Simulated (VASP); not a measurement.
# BaWO4 (I4_1/a) in VASP: single point with PBEsol

Aim: the single point of BaWO4 with PBEsol.

Program: VASP 6.6.1. These are calculated values, not measurements. Logs are shortened: lines on timing, memory, paths and dates and some standing lists are left out, and cuts for length are marked.

**1. The cell of the first run**

Symmetry: I4_1/a, No. 88, tetragonal system. The conventional cell has a = 5.606 Å, b = 5.606 Å, c = 12.553 Å, α = 90.00°, β = 90.00°, γ = 90.00°. Ba (site symmetry -4) has 8 O at 2.71 to 2.76 Å within 3.6 Å. Within 2.4 Å of W (site symmetry -4) lie 4 O at 1.79 Å. Within 2.4 Å of O (site symmetry 1) lie 1 W at 1.79 Å.

**2. Single point, PBEsol**

Input file INCAR:

```
SYSTEM = BaWO4
ALGO = Normal ; EDIFF = 1E-6
ENCUT = 910 ; GGA = PS
GGA_COMPAT = .FALSE. ; ISIF = 2
ISMEAR = 0 ; LASPH = .TRUE.
LCHARG = .TRUE. ; LELF = .TRUE.
LREAL = .FALSE. ; LVHAR = .TRUE.
LWAVE = .FALSE. ; NBANDS = 60
NELM = 120 ; PREC = Accurate
SIGMA = 0.01
```

Input file KPOINTS:

```
k-points
0
G
  6 6 6
  0 0 0
```

Input file POSCAR:

```
BaWO4
1.0
   -2.8031530052      2.8031530052      6.2765649124
    2.8031530052     -2.8031530052      6.2765649124
    2.8031530052      2.8031530052     -6.2765649124
Ba W O
2 2 8
Direct
    0.2500000000      0.7500000000      0.5000000000
    0.5000000000      0.5000000000      0.0000000000
    0.7500000000      0.2500000000      0.5000000000
    0.0000000000      0.0000000000      0.0000000000
    0.1517467727      0.0488464632      0.3595764175
    0.6892700457      0.7921703553      0.6404235825
    0.0607299543      0.4578296447      0.8595764175
    0.5421703553      0.4017467727      0.6029003096
    0.2078296447      0.8482532273      0.8970996904
    0.9511535368      0.3107299543      0.1029003096
    0.7988464632      0.9392700457      0.3970996904
    0.5982532273      0.2011535368      0.1404235825
```

Potentials or basis: VASP PAW PBE potentials, release 64 (Ba_sv, W_sv, O_h).

Started as:

```console
cat potpaw_PBE.64/Ba_sv/POTCAR potpaw_PBE.64/W_sv/POTCAR potpaw_PBE.64/O_h/POTCAR > POTCAR
mpirun -np 1 vasp_std > vasp.out
```

OUTCAR:

```text
SYSTEM = BaWO4
   EDIFF = 1E-6
   ENCUT = 910
   GGA = PS
   ISIF = 2
   ISMEAR = 0
   LASPH = .TRUE.
   LREAL = .FALSE.
   NELM = 120
   PREC = Accurate

 ion  position               nearest neighbor table
   1  0.250  0.750  0.500-   9 2.71   5 2.71  10 2.71   6 2.71  11 2.76   7 2.76  12 2.76   8 2.76
                             3 3.96   3 3.96   3 3.96   3 3.96   2 4.21   2 4.21   2 4.21   2 4.21
   2  0.500  0.500  0.000-   8 2.71  12 2.71  11 2.71   7 2.71   6 2.76  10 2.76   5 2.76   9 2.76
                             4 3.96   4 3.96   4 3.96   4 3.96   1 4.21   1 4.21   1 4.21   1 4.21
   3  0.750  0.250  0.500-  11 1.79   7 1.79   8 1.79  12 1.79   1 3.96   1 3.96   1 3.96   1 3.96

   4  0.000  0.000  0.000-  10 1.79   6 1.79   9 1.79   5 1.79   2 3.96   2 3.96   2 3.96   2 3.96

   5  0.152  0.049  0.360-   4 1.79   1 2.71   2 2.76
   6  0.689  0.792  0.640-   4 1.79   1 2.71   2 2.76
   7  0.061  0.458  0.860-   3 1.79   2 2.71   1 2.76
   8  0.542  0.402  0.603-   3 1.79   2 2.71   1 2.76
   9  0.208  0.848  0.897-   4 1.79   1 2.71   2 2.76
  10  0.951  0.311  0.103-   4 1.79   1 2.71   2 2.76
  11  0.799  0.939  0.397-   3 1.79   2 2.71   1 2.76
  12  0.598  0.201  0.140-   3 1.79   2 2.71   1 2.76

  LATTYP: Found a body centered tetragonal cell.
 ALAT       =     5.6063060104
 C/A-ratio  =     2.2391089251

  Lattice vectors:

 A1 = (  -2.8031530052,   2.8031530052,   6.2765649124)
 A2 = (   2.8031530052,  -2.8031530052,   6.2765649124)
 A3 = (   2.8031530052,   2.8031530052,  -6.2765649124)

Analysis of symmetry for initial positions (statically):
=====================================================================
 Subroutine PRICEL returns:
 Original cell was already a primitive cell.

 Routine SETGRP: Setting up the symmetry group for a
 body centered tetragonal supercell.

 Subroutine GETGRP returns: Found  8 space group operations
 (whereof  4 operations were pure point group operations)
 out of a pool of 16 trial point group operations.

The static configuration has the point symmetry S_4 .
 The point group associated with its full space group is C_4h.

Analysis of symmetry for dynamics (positions and initial velocities):
=====================================================================
[... 138 lines left out ...]
   ISYM   =      2    0-nonsym 1-usesym 2-fastsym
   POTIM  = 0.5000    time-step for ionic-motion
   TEBEG  =    0.0;   TEEND  =   0.0 temperature during run
   PSTRESS=    0.0 pullay stress
   NELECT =      96.0000    total number of electrons
   NUPDOWN=      -1.0000    fix difference up-down
   EMIN   =  10.00;   EMAX   =-10.00  energy-range for DOS
   EFERMI =   0.00;   METHOD = LEGACY
   ISMEAR =     0;   SIGMA  =   0.01  broadening in eV -4-tet -1-fermi 0-gaus
   EFERMI_NEDOS =   21; number of points for ismear=-14 and -15
   IALGO  =     38    algorithm
   IMIX   =      4    mixing-type and parameters
     AMIX     =   0.40;   BMIX     =  1.00
     AMIX_MAG =   1.60;   BMIX_MAG =  1.00
  volume/ion in A,a.u.               =      16.44       110.94
  Fermi-wavevector in a.u.,A,eV,Ry     =   1.287676  2.433355 22.559959  1.658110
  Thomas-Fermi vector in A             =   2.419676
   LORBIT       =      0    0 simple, 1 ext, 2 COOP (PROOUT), +10 PAW based schemes
   GGA     = PS    functional components
   LHFCALC =     F    Hartree Fock is set to
   AEXX    =    0.0000 exact exchange contribution
   IVDW    =     0    specifies the selected vdW correction
   LEPSILON=     F    determine dielectric tensor
   LRPA    =     F    only Hartree local field effects (RPA)
 non-spin polarized calculation
 Gauss-broadening in eV      SIGMA  =   0.01
  energy-cutoff  :      910.00
  volume of cell :      197.28
 maximum number of plane-waves:     12346
 NGX is ok and might be reduce to    80
   NGX = 37   NGY = 37   NGZ = 37

 number of electron      96.0000003 magnetization

 Free energy of the ion-electron system (eV)
  ---------------------------------------------------
  ext. energy  EPLUGINS =         0.00000000
  ---------------------------------------------------
  free energy    TOTEN  =      -105.30417423 eV

  energy without entropy =     -105.30417423  energy(sigma->0) =     -105.30417423

 E-fermi :   1.0991     XC(G=0):  -9.9543

 val. band max:        1.0341438463   @ k =   0.0000   0.0000   0.0000
 cond. band min:       5.7288517503   @ k =   0.5000   0.5000   0.5000
 fundamental gap:      4.6947079040
 Fermi energy:         1.0991126468

 k-point     1 :       0.0000    0.0000    0.0000
  band No.  band energies     occupation
      1     -72.0768      2.00000
      2     -72.0767      2.00000
      3     -36.5328      2.00000
      4     -36.5328      2.00000
      5     -36.5308      2.00000
      6     -36.5308      2.00000
[... 1501 lines left out ...]
     59       8.3011      0.00000
     60       8.4582      0.00000

 [... further k-points ...]

------------------------ aborting loop because EDIFF is reached ----------------------------------------

  FORCE on cell =-STRESS in cart. coord.  units (eV):
  Direction    XX          YY          ZZ          XY          YZ          ZX
  --------------------------------------------------------------------------------------
  -------------------------------------------------------------------------------------
  Total        2.0531714      2.0531714      2.1395267      0.0000000      0.0000000      0.0000000
  in kB       16.6747819     16.6747819     17.3761148      0.0000003      0.0000000      0.0000000
  external PRESSURE =      16.9085595 kB  Pullay stress =       0.0000000 kB

 VOLUME and BASIS-vectors are now :
 -----------------------------------------------------------------------------
  energy-cutoff  :      910.00
  volume of cell :      197.28
      direct lattice vectors                 reciprocal lattice vectors
    -2.803153005  2.803153005  6.276564912     0.000000000  0.178370570  0.079661408
     2.803153005 -2.803153005  6.276564912     0.178370570  0.000000000  0.079661408
     2.803153005  2.803153005 -6.276564912     0.178370570  0.178370570  0.000000000

 POSITION                                       TOTAL-FORCE (eV/Angst)
 -----------------------------------------------------------------------------------
      2.80315      0.00000      3.13828        -0.000000      0.000000      0.000000
      0.00000      0.00000      6.27656        -0.000000      0.000000      0.000000
      0.00000      2.80315      3.13828        -0.000000      0.000000      0.000000
      0.00000      0.00000      0.00000        -0.000000      0.000000      0.000000
      0.71950      1.29639     -0.99787         0.111825      0.181966     -0.156000
      2.08365      1.50676      5.27870        -0.111825     -0.181966     -0.156000
      3.52266      1.29639     -2.14041         0.111825      0.181966      0.156000
      1.29639      2.08365      2.14041         0.181966     -0.111825     -0.156000
      4.30991      0.71950      0.99787        -0.181966      0.111825      0.156000
     -1.50676      2.08365      7.27443         0.181966     -0.111825      0.156000
      1.50676      0.71950      8.41698        -0.181966      0.111825     -0.156000
     -0.71950      1.50676      4.13615        -0.111825     -0.181966      0.156000
 -----------------------------------------------------------------------------------
    total drift:                               -0.000000     -0.000000      0.000000

  FREE ENERGIE OF THE ION-ELECTRON SYSTEM (eV)
  ---------------------------------------------------
  free  energy   TOTEN  =      -105.3041742329 eV

  energy  without entropy=     -105.3041742329  energy(sigma->0) =     -105.30417423
```

OSZICAR:

```text
N       E                     dE             d eps       ncg     rms          rms(c)
DAV:   1     0.127638709467E+04    0.12764E+04   -0.67710E+04  4368   0.241E+03
DAV:   2     0.648085673105E+02   -0.12116E+04   -0.11562E+04  5288   0.531E+02
DAV:   3    -0.118639335752E+03   -0.18345E+03   -0.18111E+03  5700   0.184E+02
DAV:   4    -0.125440421498E+03   -0.68011E+01   -0.67627E+01  5472   0.352E+01
DAV:   5    -0.125702754077E+03   -0.26233E+00   -0.26209E+00  6616   0.606E+00    0.781E+01
DAV:   6    -0.106123168762E+03    0.19580E+02   -0.11998E+02  6164   0.517E+01    0.185E+01
DAV:   7    -0.105740275518E+03    0.38289E+00   -0.23924E+01  5300   0.213E+01    0.230E+01
DAV:   8    -0.105349350031E+03    0.39093E+00   -0.34310E+00  5464   0.108E+01    0.579E+00
DAV:   9    -0.105302768484E+03    0.46582E-01   -0.36187E-01  5400   0.293E+00    0.731E-01
DAV:  10    -0.105304026517E+03   -0.12580E-02   -0.80279E-02  6288   0.107E+00    0.613E-01
DAV:  11    -0.105303956092E+03    0.70425E-04   -0.71899E-03  6248   0.467E-01    0.180E-01
DAV:  12    -0.105304299538E+03   -0.34345E-03   -0.21060E-03  5136   0.258E-01    0.146E-01
DAV:  13    -0.105304169246E+03    0.13029E-03   -0.57900E-04  6240   0.111E-01    0.297E-02
DAV:  14    -0.105304173016E+03   -0.37694E-05   -0.28047E-05  5368   0.281E-02    0.653E-03
DAV:  15    -0.105304174160E+03   -0.11438E-05   -0.60967E-06  5144   0.111E-02    0.260E-03
DAV:  16    -0.105304174233E+03   -0.73387E-07   -0.36232E-07  3296   0.320E-03
   1 F= -.10530417E+03 E0= -.10530417E+03  d E =-.243562E-22
```

stdout:

```text
POSCAR found type information on POSCAR BaW O
 POSCAR found :  3 types and      12 ions
 scaLAPACK will be used
 -----------------------------------------------------------------------------
|                                                                             |
|                                                                             |
|     You enforced a specific xc type in the INCAR file but a different       |
|     I HOPE YOU KNOW WHAT YOU ARE DOING!                                     |
|                                                                             |
 -----------------------------------------------------------------------------

 LDA part: xc-table for (Slater+PW92), standard interpolation
 POSCAR, INCAR and KPOINTS ok, starting setup
 FFT: planning ... GRIDC
 FFT: planning ... GRID_SOFT
 FFT: planning ... GRID
 WAVECAR not read
 entering main loop
```

It took 27 min on 1 thread of Intel Xeon 6975P-C (Granite Rapids), shared host; peak memory 1.4 GiB.

Results:

| Property | Result |
| --- | --- |
| Free energy | -105.3042 eV |
| Pressure | 1.7 GPa |
| Largest force | 0.264 eV/Å |
| Band gap on the k mesh | 4.69 eV (least direct gap 4.74 eV) |

Forces in eV/Å, atoms in the order of the input:
```
Ba   0.000  0.000  0.000
Ba   0.000  0.000  0.000
W    0.000  0.000  0.000
W    0.000  0.000  0.000
O    0.112  0.182 -0.156
O   -0.112 -0.182 -0.156
O    0.112  0.182  0.156
O    0.182 -0.112 -0.156
O   -0.182  0.112  0.156
O    0.182 -0.112  0.156
O   -0.182  0.112 -0.156
O   -0.112 -0.182  0.156
```

Caveat: the cutoff is under 1.25 times the usual one of these potentials, so pressure, stress and relaxed cells hold a basis-set (Pulay) error; the PAW data sets were made with another functional, which shifts forces and pressure a little; spin-orbit coupling is left out, which moves the levels of the heavy elements.
